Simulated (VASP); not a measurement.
## Cd3Pt: work function with PBE

Cd3Pt, a slab with vacuum:

```xyz
12
Lattice="4.1520 0.0000 0.0000 0.0000 4.1520 0.0000 0.0000 0.0000 25.7892" Properties=species:S:1:pos:R:3 pbc="T T T"
Cd    2.0760    0.0000    7.5000
Cd    0.0000    2.0760    7.5000
Cd    0.0000    0.0000    9.6578
Cd    0.0000    2.0760   11.8157
Cd    2.0760    0.0000   11.8157
Cd    2.0760    2.0760   13.9735
Cd    2.0760    0.0000   16.1314
Cd    0.0000    2.0760   16.1314
Cd    0.0000    0.0000   18.2892
Pt    2.0760    2.0760    9.6578
Pt    0.0000    0.0000   13.9735
Pt    2.0760    2.0760   18.2892
```

The cell isn't the ideal one: the (0 0 1) slab of Cd3Pt, cut from the database cell, not relaxed.

```json
{"Program": "VASP 6.6.1", "Task": "work function", "Functional": "PBE", "Potentials or basis": "VASP PAW PBE potentials, release 64 (Cd, Pt)", "Cutoff": "520 eV", "k mesh": "7 × 7 × 1", "Occupations": "gaussian, width 0.05 eV", "Spin": "no spin polarisation", "Dipole correction": "yes", "Further INCAR settings": "ALGO = Normal; EDIFF = 1e-06"}
```

- Largest force: 1.376 eV/Å
- Band gap on the k mesh: none (metal or under the smearing width)
- Work function of the upper face: 4.58 eV
- Work function of the lower face: 4.15 eV

Forces in eV/Å, atoms in the order of the input:
```
Cd   0.000  0.000 -0.209
Cd   0.000  0.000 -0.209
Cd   0.000  0.000  0.067
Cd   0.000  0.000  0.030
Cd   0.000  0.000  0.030
Cd   0.000  0.000 -0.077
Cd   0.000  0.000  0.210
Cd   0.000  0.000  0.210
Cd   0.000  0.000  1.051
Pt   0.000  0.000  0.125
Pt   0.000  0.000  0.151
Pt   0.000  0.000 -1.376
```

Levels at points of the mesh, in eV from the Fermi level:
```tsv
k point	band 67	band 68	band 69	band 70	band 71	band 72
(0.00, 0.00, 0.00)	-0.12	0.34	0.34	1.47	1.47	2.94
```

Run time: 12 min on 1 thread of Intel(R) Xeon(R) Platinum 8488C (Sapphire Rapids), on a shared host, peak memory 0.61 GiB.

The run has no spin-orbit coupling, so splittings on Pt are missing.
